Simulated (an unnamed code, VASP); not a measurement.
**Cross-check of SnO (Romarchite) between VASP and the unnamed code**

Aim: how closely do two programs agree when they are given the same cell, functional and k mesh? The structure shown is the start of the unnamed-code relaxation below; VASP solves that cell, so the two are compared at the walk's first step.

Program: the unnamed code. Level of theory: plane waves, with VASP 6.6.1 beside it; PBEsol with D3(BJ). Results are calculated unless marked as measured.

**1. The starting structure**

It takes space group P4/nmm (No. 129, tetragonal). The conventional cell has a = 3.807 Å, b = 3.807 Å, c = 4.649 Å, α = 90.00°, β = 90.00°, γ = 90.00°. Nearest to O lie 4 Sn at 2.23 Å. Nearest to Sn lie 4 O at 2.23 Å. Farther neighbours and most contacts between anions are not listed.

**2. The unnamed code: relaxation, PBEsol with D3(BJ)**

The unnamed code runs on its PAW soft_1 files.

The two programs are compared at the cell with which this relaxation starts, whose forces are those of its first step.

File input.yaml:

```yaml
crystal:
  lattice:
    - [3.8069826586, 0.0, 0.0]
    - [0.0, 3.8069826586, 0.0]
    - [0.0, 0.0, 4.6485453857]
  atoms:
    - { symbol: O, position: [0.0, 0.0, 0.0] }
    - { symbol: O, position: [0.5, 0.5, 0.0] }
    - { symbol: Sn, position: [0.5, 0.0, 0.2498023078] }
    - { symbol: Sn, position: [0.0, 0.5, 0.7501976922] }
kpoints:
  mp_grid: { grid: [12, 12, 12] }
hamiltonian:
  xc: pbesol
  dispersion: d3bj
  pseudopotentials: { kind: paw, paw: { folder: soft_1 }, xc_functional: pbe }
scf:
  occupations: { method: methfessel_paxton, width: 0.2 }
output:
  forces: true
  stress: true
  eigenvalues: true
relax:
  adjacent_minimum: "off"
  f_tol: 0.001
  max_steps: 60
  cell: { stress_tol: 0.01, fix: [volume] }
```

Launch:

```console
> dft run input.yaml --threads 4 --pin off --max-ram 16384MiB --backend cpu --events-out ev --progress --plain --runs-dir out
```

Numbers of over 12 decimals in the logs are rounded to 6 here.

Output:

```text
Engine: dft, aarch64-unknown-linux-gnu
Pseudopotentials: kind: paw
Pseudopotential: O, paw, valence charge 6, recommended cutoff 420 eV (normal), soft_1/O.paw
Pseudopotential: Sn, paw, valence charge 14, recommended cutoff 420 eV (normal), soft_1/Sn.paw
Functional definition: PBEsol
  exchange = pbesol_x
  correlation = pbesol_c
Crystal: 4 atoms, lattice volume = 67.372 Å³
Basis set: ecut = 420 eV, 1303 PW (Γ), exchange–correlation on 54×54×64 points (8 copies of the dense FFT grid, shifted against one another)
Bands: 24, of which v1, the nominal top of the filled ones, is band 20 counted from 1 (19 counted from 0)
Symmetry: 16 space group operations
Space group: P4/nmm (ITA 129), of the structure as read, at distance tolerance 4.1e-5 Å
k-points: 196 of 1728
Non-local potential: O, projectors of the file, l = 0: 2, l = 1: 2, l = 2: 1
Non-local potential: Sn, projectors of the file, l = 0: 2, l = 1: 2, l = 2: 2, l = 3: 1
PAW form: soft (Blöchl's): semilocal exchange-correlation on the pseudo side does not see the compensation charge
PAW frozen core: O, regenerated for the run's functional, and the local potential with it (the file was generated under x = pbe(κ = 0.804, μ = 0.219515), c = pbe(β = 0.066725))
PAW frozen core: Sn, regenerated for the run's functional, and the local potential with it (the file was generated under x = pbe(κ = 0.804, μ = 0.219515), c = pbe(β = 0.066725))
PAW one-centre angular grid: O, 110 points (default); XC on 64 Gauss nodes
PAW one-centre angular grid: Sn, 590 points (default); XC on 64 Gauss nodes
Initial density: superposition of atomic densities (chi_scale 0.1, normalization cell, long waves kept (reshape's long-wave potential 0.13 eV rms))
Initial wavefunctions: pseudopotential atomic-orbital guess
Functional: x = pbesol(κ = 0.804, μ = 0.123457), c = pbesol(β = 0.046)
SCF iter   1: F=—  HF=-13023.056255 eV  |F-HF|=—  |Δ(HF+E_count)|=         —  Δρ=5.39e-2  dr2=2.43e0  ethr=3.10e-3  ⟨swp⟩=5.4  Hψ=20863  notcnv=0
preconditioner: auto → Kerker (q_TF=auto, 2.501 Å⁻¹)  [metal: Δε(μ)=0.026 eV  Ē_g=18.333 eV  σ=0.200 eV  W_gap=0.11  n_scr=18 (ndim 8)  ℏωp=28.6 eV  f_vac=0.000  D(μ)=0.40/eV (n_scr^D=0)]
SCF iter   2: F=—  HF=-13022.651123 eV  |F-HF|=—  |Δ(HF+E_count)|=   4.05e-1  S|Δr|=    0.00e0  Δρ=2.54e-2  dr2=7.18e-1  ethr=3.10e-3  ⟨swp⟩=3.1  Hψ=10914  notcnv=0
SCF iter   3: F=—  HF=-13022.510473 eV  |F-HF|=—  |Δ(HF+E_count)|=   1.41e-1  S|Δr|=    0.00e0  Δρ=1.38e-2  dr2=2.17e-1  ethr=1.79e-3  ⟨swp⟩=3.0  Hψ=9396  notcnv=0
SCF iter   4: F=—  HF=-13022.469338 eV  |F-HF|=—  |Δ(HF+E_count)|=   4.11e-2  S|Δr|=    0.00e0  Δρ=5.00e-3  dr2=2.41e-2  ethr=5.41e-4  ⟨swp⟩=2.9  Hψ=9341  notcnv=0
SCF iter   5: F=—  HF=-13022.466331 eV  |F-HF|=—  |Δ(HF+E_count)|=   3.01e-3  S|Δr|=    0.00e0  Δρ=1.36e-3  dr2=2.40e-3  ethr=6.03e-5  ⟨swp⟩=2.0  Hψ=8000  notcnv=0
SCF iter   6: F=—  HF=-13022.466468 eV  |F-HF|=—  |Δ(HF+E_count)|=   1.37e-4  S|Δr|=    0.00e0  Δρ=6.24e-4  dr2=3.96e-4  ethr=5.99e-6  ⟨swp⟩=2.8  Hψ=8657  notcnv=0
SCF iter   7: F=—  HF=-13022.466485 eV  |F-HF|=—  |Δ(HF+E_count)|=   1.68e-5  S|Δr|=    0.00e0  Δρ=1.97e-4  dr2=3.70e-5  ethr=9.90e-7  ⟨swp⟩=2.9  Hψ=8724  notcnv=0
SCF iter   8: F=—  HF=-13022.466450 eV  |F-HF|=—  |Δ(HF+E_count)|=   3.51e-5  S|Δr|=    0.00e0  Δρ=7.17e-5  dr2=3.02e-6  ethr=9.25e-8  ⟨swp⟩=3.0  Hψ=8668  notcnv=0
SCF iter   9: F=—  HF=-13022.466450 eV  |F-HF|=—  |Δ(HF+E_count)|=   3.22e-7  S|Δr|=    0.00e0  Δρ=2.51e-5  dr2=3.63e-7  ethr=7.55e-9  ⟨swp⟩=2.1  Hψ=8493  notcnv=0
SCF iter  10: F=-13022.466450 eV  HF=-13022.466450 eV  |F-HF|=8.06e-10  |Δ(HF+E_count)|=   1.59e-8  S|Δr|=    0.00e0  Δρ=4.59e-6  dr2=1.16e-8  ethr=2.50e-10  ⟨swp⟩=6.5  Hψ=22862  notcnv=0
SCF 1 converged in 10 iterations: F = -13022.466450 eV  dr2 = 1.16e-8
  greatest PAW one-centre occupation: 0.994 electrons in one spin orbital (limit 2), on the Sn atom at site 3 (counted from 0), in its partial waves of l = 2
relax step   1: F+E_penalty+E_count = -13022.46645033 eV  Δ(F+E_penalty+E_count) = +0.000e0 eV  max|allowed force component| = 2.633e-1 eV/Å  Δτ_max = 0.0000 Å  P = -2.686 GPa  Ω = 67.372 Å³  fix = [volume]  reactions: volume -2.686 GPa  (10 SCF iters, dr2 threshold 1.00e-7 eV, accepted)
[...]
relax step   5: F+E_penalty+E_count = -13022.47131415 eV  Δ(F+E_penalty+E_count) = -3.050e-5 eV  max|allowed force component| = 9.900e-4 eV/Å  Δτ_max = 0.0000 Å  P = -1.516 GPa  Ω = 67.372 Å³  fix = [volume]  reactions: volume -1.516 GPa  stress off target by 3.01e-2 GPa on what of the cell is left free  SCF on the basis re-selected at this cell (its energy is not comparable with the rows above)  (7 SCF iters)
[...]
relax step   6: F+E_penalty+E_count = -13022.47131823 eV  Δ(F+E_penalty+E_count) = -4.079e-6 eV  max|allowed force component| = 1.674e-5 eV/Å  Δτ_max = 0.0002 Å  P = -1.497 GPa  Ω = 67.372 Å³  energy of the carried Pulay correction = -4.626e-8 eV  fix = [volume]  reactions: volume -1.497 GPa  (5 SCF iters, dr2 threshold 2.27e-9 eV, accepted)
[...]
relax step   7: F+E_penalty+E_count = -13022.47132224 eV  Δ(F+E_penalty+E_count) = -4.011e-6 eV  max|allowed force component| = 3.256e-5 eV/Å  Δτ_max = 0.0000 Å  P = -1.496 GPa  Ω = 67.372 Å³  fix = [volume]  reactions: volume -1.496 GPa  stress off target by 2.62e-3 GPa on what of the cell is left free  SCF on the basis re-selected at this cell (its energy is not comparable with the rows above)  (7 SCF iters)
basis re-selected at this cell: Δ(F+E_penalty+E_count) = -4.011e-6 eV, ΔP = +0.000 GPa vs the last step (what re-selecting the basis moved, of the pressure what is left beyond the Pulay correction that the steps carried, after the strain that the cell walked since its last selection, with what the two solves' SCF thresholds leave and, on support functions, any second-order correction that the steps lacked; it is no m [...]
SCF converged after 7 iterations
Stability not checked: this state was not tested for a lower state beside it, because cold or Methfessel-Paxton smearing, or corrected tetrahedra, fill the levels in a way that the test cannot read (fill_not_monotonic; see scf.lower_state_search)
Free energy (F): -13022.471322 eV
Harris-Foulkes:  -13022.471322 eV  (|F-HF|=1.82e-12)
Internal energy: -13022.471569 eV  (E = F + TS)
E sigma→0 (E₀):  -13022.471384 eV
Entropy (-TS):   0.000247 eV (0.062 meV/atom)
Fermi energy:    10.484852 eV
--- Per-component energies (eV) ---
  E_band       = -166.593005
  E_kinetic    = 672.953828
  E_local      = -2837.154755  (includes V_loc(G=0)·N_el)
  E_nonlocal   = 399.748453
  E_hartree    = 1336.590052
  E_xc         = -391.256708
  E_vxc        = -342.808360  (∫ρ·V_xc dr)
  E_paw        = -8905.253857  (= ΣΔE_a)
  E_vpaw       = -732.514288  (= ΣTr[D̂ρ^β])
  E_aug_tail   = 0.002049  (compensation charges beyond the density's cutoff)
  E_ewald      = -3297.843087
  E_disp       = -0.897797  (pairwise vdW)
  E_core_change = 0.640255  (= ΣΔE_core)
  E_smearing   = 0.000247  (= −TS)
  E_closure    = 0.000000  (closes the sum)
  Σ components = -13022.471322   (vs F -13022.471322, Δ=0.00e0)
--- Forces (eV/Å), atoms counted from 1 ---
  atom   1  O     -0.00000000    -0.00000000    -0.00000000
  atom   2  O      0.00000000     0.00000000    -0.00000000
  atom   3  Sn     0.00000000     0.00000000    -0.00003256
  atom   4  Sn    -0.00000000    -0.00000000     0.00003256
  max |Σ_I F_I| component: 1.11e-16 eV/Å
--- Stress (GPa, compression-positive) ---
       -1.497787      -0.000000      -0.000000
       -0.000000      -1.497787       0.000000
       -0.000000       0.000000      -1.493862
  P = ⅓ Tr σ = -1.4965 GPa (-14.965 kbar)
--- Band table (eV; the first three rows and the last of 196) ---
  k-point 0: bands = [... 16 lower, 6.9091, 7.2261, 7.2261, 10.4524, 12.6873, 14.9089, 14.9089, 15.1666]
  k-point 1: bands = [... 16 lower, 6.9026, 7.2253, 7.2253, 10.4161, 12.5598, 14.6524, 14.6524, 15.1889]
  k-point 2: bands = [... 16 lower, 6.8853, 7.2224, 7.2224, 10.2727, 12.2931, 14.1845, 14.1845, 15.0944]
  k-point 195: bands = [... 16 lower, 7.5379, 7.5379, 7.8993, 7.8993, 12.6622, 12.6622, 14.7453, 14.7453]
--- Relaxed structure (5 steps of the walk, 5 accepted, 2 SCFs on fresh bases) ---
  F+E_penalty+E_count = -13022.47132224 eV   max|allowed force component| = 3.256e-5 eV/Å   (the final SCF, on the basis selected at the relaxed cell)
  cell:  # Å, volume = 67.3719 Å³
    - [3.793986, 0, 0]
    - [0, 3.793986, 0]
    - [0, 0, 4.680447]
  atoms:
    - { symbol: O, position: [0, 0, 0] }
    - { symbol: O, position: [0.5, 0.5, 0] }
    - { symbol: Sn, position: [0.5, 0, 0.246245] }
    - { symbol: Sn, position: [0, 0.5, 0.753755] }
```

Run time: 55 s. Hardware: 4 threads of Arm Neoverse N1, shared host; peak memory 0.63 GiB.

**3. VASP: single point, PBEsol with D3(BJ), start cell, pair 1**

The same cell, functional, mesh and smearing now go to VASP, with its own data sets.

Lines of VASP's logs that name or quote its potential files are left out.

File INCAR:

```
SYSTEM = SnO
PREC = Accurate
ENCUT = 520
EDIFF = 1E-06
NELM = 120
ISMEAR = 1
SIGMA = 0.2
LREAL = .FALSE.
ALGO = Normal
GGA = PS
IVDW = 12
NBANDS = 26
LORBIT = 11
LWAVE = .FALSE.
LCHARG = .FALSE.
ISIF = 2
LASPH = .TRUE.
GGA_COMPAT = .FALSE.
KPAR = 2
```

File POSCAR:

```
SnO
1.0
    3.8069830000      0.0000000000      0.0000000000
    0.0000000000      3.8069830000      0.0000000000
    0.0000000000      0.0000000000      4.6485450000
O Sn
2 2
Direct
    0.0000000000      0.0000000000      0.0000000000
    0.4999998687      0.4999998687      0.0000000000
    0.4999998687      0.0000000000      0.2498022500
    0.0000000000      0.4999998687      0.7501977500
```

File KPOINTS:

```
Automatic mesh
0
Gamma
12 12 12
0 0 0
```

The projector-augmented-wave data sets are O and Sn_d (PBE family, release 64).

Launch:

```console
> mpirun -np 2 vasp_std
```

Output:

```text
[banner, memory and clock lines left out]
running    2 mpi-ranks, on    1 nodes
 distrk:  each k-point on    1 cores,    2 groups
 distr:  one band on    1 cores,    1 groups

 POSCAR found type information on POSCAR O Sn
 POSCAR found :  2 types and       4 ions
|                                                                             |
|               ----> ADVICE to this user running VASP <----                  |
|                                                                             |
|     You enforced a specific xc type in the INCAR file but a different       |
|     [... a line on the potential file left out ...]
|     I HOPE YOU KNOW WHAT YOU ARE DOING!                                     |
|                                                                             |

 LDA part: xc-table for (Slater+PW92), standard interpolation
 POSCAR, INCAR and KPOINTS ok, starting setup
 FFT: planning ... GRIDC
 FFT: planning ... GRID_SOFT
 FFT: planning ... GRID
 WAVECAR not read
 entering main loop
       N       E                     dE             d eps       ncg     rms          rms(c)
DAV:   1     0.402974604600E+03    0.40297E+03   -0.20311E+04 10308   0.239E+03
DAV:   2     0.317044464443E+02   -0.37127E+03   -0.36027E+03 10746   0.537E+02
DAV:   3    -0.247516316148E+02   -0.56456E+02   -0.55482E+02 11842   0.186E+02
DAV:   4    -0.273505487777E+02   -0.25989E+01   -0.25862E+01 11970   0.419E+01
DAV:   5    -0.274095335791E+02   -0.58985E-01   -0.58918E-01 12248   0.680E+00    0.107E+01
DAV:   6    -0.242706520246E+02    0.31389E+01   -0.16046E+01 16894   0.466E+01    0.479E+00
DAV:   7    -0.242422721712E+02    0.28380E-01   -0.18781E+00 11804   0.862E+00    0.242E+00
DAV:   8    -0.242207449890E+02    0.21527E-01   -0.34419E-01 13564   0.397E+00    0.807E-01
DAV:   9    -0.242074171821E+02    0.13328E-01   -0.64590E-02 16256   0.273E+00    0.221E-01
DAV:  10    -0.242085235375E+02   -0.11064E-02   -0.89186E-03 15224   0.934E-01    0.149E-01
DAV:  11    -0.242080835520E+02    0.43999E-03   -0.23360E-03 15660   0.471E-01    0.226E-02
DAV:  12    -0.242081156969E+02   -0.32145E-04   -0.29985E-04 10744   0.104E-01    0.319E-02
DAV:  13    -0.242081077772E+02    0.79198E-05   -0.31559E-05 14598   0.454E-02    0.320E-03
DAV:  14    -0.242081075546E+02    0.22261E-06   -0.25330E-06  9758   0.110E-02
   1 F= -.25105689E+02 E0= -.25105668E+02  d E =-.635541E-04
```

Parts of OUTCAR (step 3):

```text
ion  position               nearest neighbor table
   1  0.000  0.000  0.000-   3 2.23   4 2.23   4 2.23   3 2.23
   2  0.500  0.500  0.000-   3 2.23   4 2.23   4 2.23   3 2.23
   3  0.500  0.000  0.250-   1 2.23   2 2.23   1 2.23   2 2.23   4 3.56   4 3.56   4 3.56   4 3.56
                             4 3.56   4 3.56   4 3.56   4 3.56
   4  0.000  0.500  0.750-   1 2.23   2 2.23   1 2.23   2 2.23   3 3.56   3 3.56   3 3.56   3 3.56
                             3 3.56   3 3.56   3 3.56   3 3.56

  LATTYP: Found a simple tetragonal cell.
 ALAT       =     3.8069830000
 C/A-ratio  =     1.2210574620

 Subroutine GETGRP returns: Found 16 space group operations
 (whereof  8 operations were pure point group operations)

The static configuration has the point symmetry D_2d.
 The point group associated with its full space group is D_4h.

 Found    196 irreducible k-points:

   k-points           NKPTS =    196   k-points in BZ     NKDIM =    196   number of bands    NBANDS=     26

   dimension x,y,z NGX =    28 NGY =   28 NGZ =   36
   dimension x,y,z NGXF=    56 NGYF=   56 NGZF=   72

   ENCUT  =  520.0 eV  38.22 Ry    6.18 a.u.   7.08  7.08  8.64*2*pi/ulx,y,z

   NELECT =      40.0000    total number of electrons

 k-points in reciprocal lattice and weights: Automatic mesh
   0.00000000  0.00000000  0.00000000       0.001
   0.08333333  0.00000000  0.00000000       0.002
   0.16666667  0.00000000  0.00000000       0.002
   0.25000000  0.00000000  0.00000000       0.002
   0.33333333  0.00000000  0.00000000       0.002
   0.41666667  0.00000000  0.00000000       0.002
   0.50000000  0.00000000  0.00000000       0.001
   0.08333333  0.08333333  0.00000000       0.002
   0.16666667  0.08333333  0.00000000       0.005
[...]
0.50000000  0.41666667  0.50000000       0.002
   0.50000000  0.50000000  0.50000000       0.001

 average (electrostatic) potential at core
       1 -68.4490       2 -68.4490       3 -99.3830       4 -99.3830

 E-fermi :   7.4591

 k-point     1 :       0.0000    0.0000    0.0000
  band No.  band energies     occupation
    ...
     16       1.1356      2.00000
     17       3.9785      2.00000
     18       4.3039      2.00000
     19       4.3039      2.00000
     20       7.4295      1.24742
     21       9.6893     -0.00000
     22      11.8211      0.00000
     23      11.8211      0.00000
     24      12.3104      0.00000
     25      13.3840      0.00000
    ...

 k-point     2 :       0.0833    0.0000    0.0000
  band No.  band energies     occupation
    ...
     16       1.1832      2.00000
     17       3.8717      2.00000
     18       4.2275      2.00000
     19       4.2398      2.00000
     20       7.4412      1.15102
     21       9.9010     -0.00000
     22      11.1801     -0.00000
     23      11.8668      0.00000
     24      12.5500      0.00000
     25      13.2122      0.00000
    ...

 k-point     3 :       0.1667    0.0000    0.0000
  band No.  band energies     occupation
    ...
     16       1.3208      2.00000
     17       3.5947      2.00000
     18       4.0546      2.00000
     19       4.0616      2.00000
     20       7.3476      1.80010
     21      10.4267     -0.00000
     22      10.4322     -0.00000
     23      12.0022      0.00000
     24      12.8308      0.00000
     25      12.8425      0.00000
    ...

 Edisp (eV)   -0.89758

  Total      -1.04527    -1.04527    -0.90902     0.00000     0.00000     0.00000
  in kB     -24.85772   -24.85772   -21.61738     0.00000     0.00000     0.00000
  external pressure =      -23.78 kB  Pullay stress =        0.00 kB

  energy-cutoff  :      520.00
  volume of cell :       67.37
      direct lattice vectors                 reciprocal lattice vectors
     3.806983000  0.000000000  0.000000000     0.262675195  0.000000000  0.000000000
     0.000000000  3.806983000  0.000000000     0.000000000  0.262675195  0.000000000
     0.000000000  0.000000000  4.648545000     0.000000000  0.000000000  0.215121076

 POSITION                                       TOTAL-FORCE (eV/Angst)
 -----------------------------------------------------------------------------------
      0.00000      0.00000      0.00000         0.000000      0.000000      0.000000
      1.90349      1.90349      0.00000         0.000000      0.000000      0.000000
      1.90349      0.00000      1.16122         0.000000      0.000000     -0.171931
      0.00000      1.90349      3.48733         0.000000      0.000000      0.171931
 -----------------------------------------------------------------------------------
    total drift:                                0.000777      0.000777     -0.000000

  FREE ENERGIE OF THE ION-ELECTRON SYSTEM (eV)
  ---------------------------------------------------
  free  energy   TOTEN  =       -25.1056887067 eV

  energy  without entropy=      -25.1056251526  energy(sigma->0) =      -25.10566752

 total charge
# of ion       s       p       d       tot
------------------------------------------
    1        1.573   3.413   0.000   4.986
    2        1.573   3.413   0.000   4.986
    3        1.242   0.809  10.082  12.133
    4        1.242   0.809  10.082  12.133
--------------------------------------------------
tot          5.630   8.445  20.164  34.238

[... 3 further parts left out ...]
```

The run ends at a pressure of -2.38 GPa, with forces up to 0.17 eV/Å.

**4. Comparison**

Known differences besides the potentials themselves: the cutoff is 420 eV in the unnamed code and 520 eV in VASP; the unnamed code makes its cores anew for this functional, VASP keeps those of its PBE data sets. Total energies have different zeros and are not compared.

Forces (eV/Å; atoms numbered as in POSCAR):

```
atom       unnamed x, y, z          VASP x, y, z
  O1   0.000, 0.000, 0.000   0.000, 0.000, 0.000
  O2   0.000, 0.000, 0.000   0.000, 0.000, 0.000
 Sn3  0.000, 0.000, -0.263  0.000, 0.000, -0.172
 Sn4   0.000, 0.000, 0.263   0.000, 0.000, 0.172
```

The forces differ by 37 meV/Å r.m.s., which is 53.2 % of the r.m.s. force of 0.070 eV/Å (both taken over all components).

**5. The unnamed code: relaxation, PBEsol with D3(BJ)**

The two programs are compared at the cell with which this relaxation starts, whose forces are those of its first step. The cell compared in this pair holds 58.30 Å³, against 67.37 Å³ for the pair before.

The structure compared here is the start of the unnamed-code relaxation; VASP solves that cell, so the two are compared at the walk's first step.

input.yaml, the sections that differ from step 2:

```yaml
crystal:
  lattice:
    - [3.6771836773, 0.0, 0.0]
    - [0.0, 3.6771836773, 0.0]
    - [0.0, 0.0, 4.3117879595]
  atoms:
    - { symbol: O, position: [0.0, 0.0, 0.0] }
    - { symbol: O, position: [0.5, 0.5, 0.0] }
    - { symbol: Sn, position: [0.5, 0.0, 0.2674664279] }
    - { symbol: Sn, position: [0.0, 0.5, 0.7325335721] }
# kpoints, hamiltonian, scf, output, relax: as in step 2
```

Launch:

```console
> dft run input.yaml --threads 4 --pin off --max-ram 16384MiB --backend cpu --events-out ev --progress --plain --runs-dir out
```

Output:

```text
[...]
Crystal: 4 atoms, lattice volume = 58.303 Å³
Basis set: ecut = 420 eV, 1167 PW (Γ), exchange–correlation on 50×50×60 points (8 copies of the dense FFT grid, shifted against one another)
Bands: 24, of which v1, the nominal top of the filled ones, is band 20 counted from 1 (19 counted from 0)
Symmetry: 16 space group operations
[...]
k-points: 196 of 1728
[...]
--- Relaxed structure (6 steps of the walk, 6 accepted, 2 SCFs on fresh bases) ---
[...]
cell:  # Å, volume = 58.3026 Å³
    - [3.685343, 0, 0.0]
    - [0, 3.685343, 0.0]
    - [0.0, 0.0, 4.292717]
  atoms:
    - { symbol: O, position: [0, 0, -2.0116057332489596e-19] }
    - { symbol: O, position: [0.5, 0.5, -2.0116057332489605e-19] }
    - { symbol: Sn, position: [0.5, 0, 0.270912] }
    - { symbol: Sn, position: [0, 0.5, 0.729088] }
[key lines of the parts left out:]
SCF converged after 6 iterations
Free energy (F): -13022.360096 eV
Fermi energy:    12.831350 eV
P = ⅓ Tr σ = 7.1366 GPa (71.366 kbar)
```

Elapsed: 55 s, on 4 threads of Arm Neoverse N1, shared host; peak memory 0.6 GiB.

[end of part 1 of 2]

[Lines on the potential files, build, host, timing and source positions are cut from VASP's logs without a mark.]

[Logs are printed without paths, hosts, clocks, repeated set-up lines and the standing remarks that a program may print on its own settings, such as how far it seeks lower states.]

[Hosts, paths, dates, database ids (printed as entryN), source tags and the programs' standing remarks are cut or masked in the printed files.]

[VASP runs that did not converge can be left out without a line of their own.]
